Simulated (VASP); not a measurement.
# HBr (P1) in VASP: further runs, part 2 of 3

VASP 6.6.1.

### Step 3. RPA correlation energy, PBE

POSCAR

```
HBr
1.0
    3.3537760000      0.0000000000      0.0000000000
    1.6768880000      4.0388150000      0.0000000000
    1.6768880000      0.0000000000      4.2544000000
Br H
1 1
Direct
    0.5097660000      0.9972760000      0.9887460000
    0.0152700000      0.0012570000      0.9965290000
```

INCAR.step1

```
ALGO = Normal ; EDIFF = 1E-8
ENCUT = 400 ; GGA = PE
ISMEAR = 0 ; LASPH = True
LCHARG = False ; LREAL = False
LWAVE = True ; NELM = 60
PREC = Accurate ; SIGMA = 0.05
```

INCAR.step2

```
AEXX = 1.0 ; AGGAC = 0.0
ALDAC = 0.0 ; ALGO = EIGENVAL
EDIFF = 1E-8 ; ENCUT = 400
GGA = PE ; ISMEAR = 0
ISTART = 1 ; LASPH = True
LCHARG = False ; LHFCALC = True
LREAL = False ; LWAVE = False
NELM = 1 ; PREC = Accurate
PRECFOCK = Fast ; SIGMA = 0.05
```

INCAR.step3

```
ALGO = Exact ; EDIFF = 1E-8
ENCUT = 400 ; GGA = PE
ISMEAR = 0 ; ISTART = 1
LASPH = True ; LCHARG = False
LOPTICS = True ; LREAL = False
LWAVE = True ; NBANDS = 1061
NELM = 1 ; PREC = Accurate
SIGMA = 0.05
```

INCAR.step4

```
ALGO = ACFDT ; EDIFF = 1E-8
ENCUT = 400 ; ENCUTGW = 250
GGA = PE ; ISMEAR = 0
ISTART = 1 ; LASPH = True
LCHARG = False ; LREAL = False
LWAVE = False ; NBANDS = 1061
NELM = 60 ; NOMEGA = 8
PREC = Accurate ; PRECFOCK = Fast
SIGMA = 0.05
```

KPOINTS

```
k-points
0
Gamma
  4 3 3
```

Potentials or basis: VASP PAW PBE potentials, release 64 (Br_GW, H_GW).

Command:

```sh
$ cat potpaw_PBE.64/Br_GW/POTCAR potpaw_PBE.64/H_GW/POTCAR > POTCAR
$ cp INCAR.step1 INCAR
$ mpirun -np 1 vasp_std > vasp.out
$ cp INCAR.step2 INCAR
$ mpirun -np 1 vasp_std > vasp.out
$ cp INCAR.step3 INCAR
$ mpirun -np 1 vasp_std > vasp.out
$ cp INCAR.step4 INCAR
$ mpirun -np 1 vasp_std > vasp.out
```

OUTCAR:

```text
EDIFF = 1E-8
   ENCUT = 400
   ENCUTGW = 250
   GGA = PE
   ISMEAR = 0
   ISTART = 1
   LASPH = True
   LREAL = False
   NELM = 60
   PREC = Accurate
   PRECFOCK = Fast

 ion  position               nearest neighbor table
   1  0.510  0.997  0.989-   2 1.64   2 1.72
   2  0.015  0.001  0.997-   1 1.64   1 1.72

  LATTYP: Found a face centered orthorhombic cell.
 ALAT       =     3.3537760000
 B/A-ratio  =     2.4085180406
 C/A-ratio  =     2.5370805921

  Lattice vectors:

 A1 = (  -0.0000000000,   4.0388150000,   4.2544000000)
 A2 = (   1.6768880000,   0.0000000000,   4.2544000000)
 A3 = (   1.6768880000,   4.0388150000,   0.0000000000)

Analysis of symmetry for initial positions (statically):
=====================================================================
 Subroutine PRICEL returns:
 Original cell was already a primitive cell.

 Routine SETGRP: Setting up the symmetry group for a
 face centered orthorhombic supercell.

 Subroutine GETGRP returns: Found  1 space group operations
 (whereof  1 operations were pure point group operations)
 out of a pool of  8 trial point group operations.

The static configuration has the point symmetry C_1 .

Analysis of symmetry for dynamics (positions and initial velocities):
=====================================================================
 Subroutine PRICEL returns:
 Original cell was already a primitive cell.

 Routine SETGRP: Setting up the symmetry group for a
 face centered orthorhombic supercell.

 Subroutine GETGRP returns: Found  1 space group operations
 (whereof  1 operations were pure point group operations)
 out of a pool of  8 trial point group operations.

The dynamic configuration has the point symmetry C_1 .

 Subroutine INISYM returns: Found  1 space group operations
 (whereof  1 operations are pure point group operations),
 and found     1 'primitive' translations

----------------------------------------------------------------------------------------

                                     Primitive cell

  volume of cell :      57.6270

  direct lattice vectors                    reciprocal lattice vectors
     3.353776000  0.000000000  0.000000000     0.298171375 -0.123798688 -0.117525385
     1.676888000  4.038815000  0.000000000     0.000000000  0.247597377  0.000000000
     1.676888000  0.000000000  4.254400000     0.000000000  0.000000000  0.235050771

  length of vectors
     3.353776000  4.373097297  4.572950112     0.343576047  0.247597377  0.235050771

  position of ions in fractional coordinates (direct lattice)
     0.509766000  0.997276000  0.988746000
     0.015270000  0.001257000  0.996529000

  ion indices of the primitive-cell ions
   primitive index   ion index
                 1           1
                 2           2

----------------------------------------------------------------------------------------

 KPOINTS: k-points

Automatic generation of k-mesh.
 Grid dimensions read from file:
 generate k-points for:    4    3    3

 Generating k-lattice:

  Cartesian coordinates                     Fractional coordinates (reciprocal lattice)
     0.074542844 -0.030949672 -0.029381346     0.250000000  0.000000000  0.000000000
     0.000000000  0.082532459  0.000000000     0.000000000  0.333333333  0.000000000
     0.000000000  0.000000000  0.078350257     0.000000000  0.000000000  0.333333333

  Length of vectors
     0.085894012  0.082532459  0.078350257

  Shift w.r.t. Gamma in fractional coordinates (k-lattice)
     0.000000000  0.000000000  0.000000000

 -----------------------------------------------------------------------------
|                                                                             |
|           W    W    AA    RRRRR   N    N  II  N    N   GGGG   !!!           |
|           W    W   A  A   R    R  NN   N  II  NN   N  G    G  !!!           |
|           W    W  A    A  R    R  N N  N  II  N N  N  G       !!!           |
|           W WW W  AAAAAA  RRRRR   N  N N  II  N  N N  G  GGG   !            |
|           WW  WW  A    A  R   R   N   NN  II  N   NN  G    G                |
|           W    W  A    A  R    R  N    N  II  N    N   GGGG   !!!           |
|                                                                             |
|     Your reciprocal lattice and k-lattice belong to different lattice       |
|     classes:                                                                |
|                                                                             |
|        The reciprocal lattice is body-centered orthorhombic,                |
|        whereas your k-lattice is triclinic.                                 |
|                                                                             |
|     Results are often still useful ...                                      |
|                                                                             |
 -----------------------------------------------------------------------------

 WARNING: IBZKPT: internal override: KBLOWUP is changed to .FALSE.
      ... skipping the blow-up phase ...

 Subroutine IBZKPT returns following result:
 ===========================================

 Found     19 irreducible k-points:

 Following reciprocal coordinates:
            Coordinates               Weight
  0.000000  0.000000  0.000000      1.000000
  0.250000  0.000000  0.000000      2.000000
  0.500000  0.000000  0.000000      1.000000
  0.000000  0.333333  0.000000      2.000000
  0.250000  0.333333  0.000000      2.000000
  0.500000  0.333333  0.000000      2.000000
[... 11 lines left out ...]
  0.500000 -0.333333  0.333333      2.000000
 -0.250000 -0.333333  0.333333      2.000000
   k-points           NKPTS =     19   k-points in BZ     NKDIM =     36   number of bands    NBANDS=   1061
   number of dos      NEDOS =    301   number of ions     NIONS =      2
   total plane-waves  NPLWV =  21600
   dimension x,y,z NGX =    24 NGY =   30 NGZ =   30
   dimension x,y,z NGXF=    48 NGYF=   60 NGZF=   60
   ions per type =               1   1
   NGX,Y,Z   is equivalent  to a cutoff of  11.90, 11.40, 10.91 a.u.
   NGXF,Y,Z  is equivalent  to a cutoff of  23.79, 22.81, 21.81 a.u.
 SYSTEM =  unknown system
   PREC   = accura    normal or accurate (medium, high low for compatibility)
   ISTART =      1    job   : 0-new  1-cont  2-samecut
   ICHARG =      0    charge: 1-file 2-atom 10-const
   ISPIN  =      1    spin polarized calculation?
   LNONCOLLINEAR =      F non collinear calculations
   LSORBIT =      F    spin-orbit coupling
   LASPH  =      T    aspherical Exc in radial PAW
   ENCUT  =  400.0 eV  29.40 Ry    5.42 a.u.   5.47  7.13  7.46*2*pi/ulx,y,z
   NELM   =     60;   NELMIN=  2; NELMDL=  0     # of ELM steps
   EDIFF  = 0.1E-07   stopping-criterion for ELM
   LREAL  =      F    real-space projection
   EDIFFG = 0.1E-06   stopping-criterion for IOM
   NSW    =      0    number of steps for IOM
   IBRION =     -1    ionic relax: 0-MD 1-quasi-New 2-CG
   NFREE  =      0    steps in history (QN), initial steepest desc. (CG)
   ISIF   =      0    stress and relaxation
   ISYM   =      3    0-nonsym 1-usesym 2-fastsym
   POTIM  = 0.5000    time-step for ionic-motion
   TEBEG  =    0.0;   TEEND  =   0.0 temperature during run
   PSTRESS=    0.0 pullay stress
   NELECT =       8.0000    total number of electrons
   NUPDOWN=      -1.0000    fix difference up-down
   EMIN   =  10.00;   EMAX   =-10.00  energy-range for DOS
   EFERMI =   0.00;   METHOD = LEGACY
   ISMEAR =     0;   SIGMA  =   0.05  broadening in eV -4-tet -1-fermi 0-gaus
   EFERMI_NEDOS =   21; number of points for ismear=-14 and -15
   IALGO  =     38    algorithm
   IMIX   =      4    mixing-type and parameters
     AMIX     =   0.40;   BMIX     =  1.00
     AMIX_MAG =   1.60;   BMIX_MAG =  1.00
  volume/ion in A,a.u.               =      28.81       194.44
  Fermi-wavevector in a.u.,A,eV,Ry     =   0.847675  1.601874  9.776506  0.718553
  Thomas-Fermi vector in A             =   1.963218
   LORBIT       =      0    0 simple, 1 ext, 2 COOP (PROOUT), +10 PAW based schemes
   GGA     = PE    functional components
   LHFCALC =     T    Hartree Fock is set to
   PRECFOCK=fast      Normal, Fast or Accurate (Low or Medium for compatibility)
   ENCUT4O =  -1.0   cutoff for four orbital integrals eV
   NKREDX  =     1    reduce k-point grid by
   NKREDY  =     1    reduce k-point grid by
   NKREDZ  =     1    reduce k-point grid by
   AEXX    =    1.0000 exact exchange contribution
   HFSCREEN=    0.0000 screening length (either q_TF or 0.3 A-1)
   HFSCREENC=   0.0000 screening length for correlation (either q_TF or 0.3 A-1)
   ENCUTFOCK=  -1.0 apply spherical cutoff to Coloumb kernel
   IVDW    =     0    specifies the selected vdW correction
   LEPSILON=     F    determine dielectric tensor
   LRPA    =     F    only Hartree local field effects (RPA)
   LRPAFORCE           =     F    calculate RPA forces
   ENCUTGW             = 250.0    cutoff for response function in eV
   ENCUTGWSOFT         = 200.0    soft cutoff for Coulomb kernel in GW response function in eV
   ENCUTLF             =  -1.0    cutoff for local field effects
   NELMGW              =     1    number of iterations in solving QP/BSE equation
   NELMHF              =     1    number of iterations in the inner HF iteration
   NKREDLFX            =     1    NKREDLFY  =   1   NKREDLFZ  =   1
 non-spin polarized calculation
 Gauss-broadening in eV      SIGMA  =   0.05
  energy-cutoff  :      400.00
  volume of cell :       57.63
 maximum number of plane-waves:      1061
 NGX is ok and might be reduce to    24
  NGX = 12; NGY = 16; NGZ = 16
   NGX = 11   NGY = 15   NGZ = 15
 maximum number of plane-waves:       531

      cutoff energy     smooth cutoff   RPA   correlation   Hartree contr. to MP2
---------------------------------------------------------------------------------
            250.000           200.000      -11.1718744104      -22.0525706380
            238.095           190.476      -11.1091801888      -21.9859246646
            226.757           181.406      -11.0424185255      -21.9145752912
            215.959           172.768      -10.9713995562      -21.8382461998
            205.676           164.541      -10.8961126500      -21.7568455012
            195.882           156.705      -10.8162089373      -21.6699331003
            186.554           149.243      -10.7316572028      -21.5774010287
            177.670           142.136      -10.6423374929      -21.4790517215
  linear regression
  converged value                          -11.9601990443      -22.9080391063
```

It took 85 min on 1 thread of AMD EPYC 7R43 (Zen 3), shared host; peak memory 1.1 GiB.

What came out:

```
Band gap on the k mesh, mean-field level : 1.56 eV, indirect (least direct gap 1.83 eV)
RPA correlation energy                   : -5.980 eV/atom
RPA total energy per cell                : -22.313 eV
RPA correlation energy per cell          : -11.960 eV
```

Caveat: the k mesh is coarse (spacing up to 0.54 Å⁻¹), so the values aren't converged; an odd mesh through Γ misses points on the zone boundary, where band edges often lie.

[end of part 2 of 3]
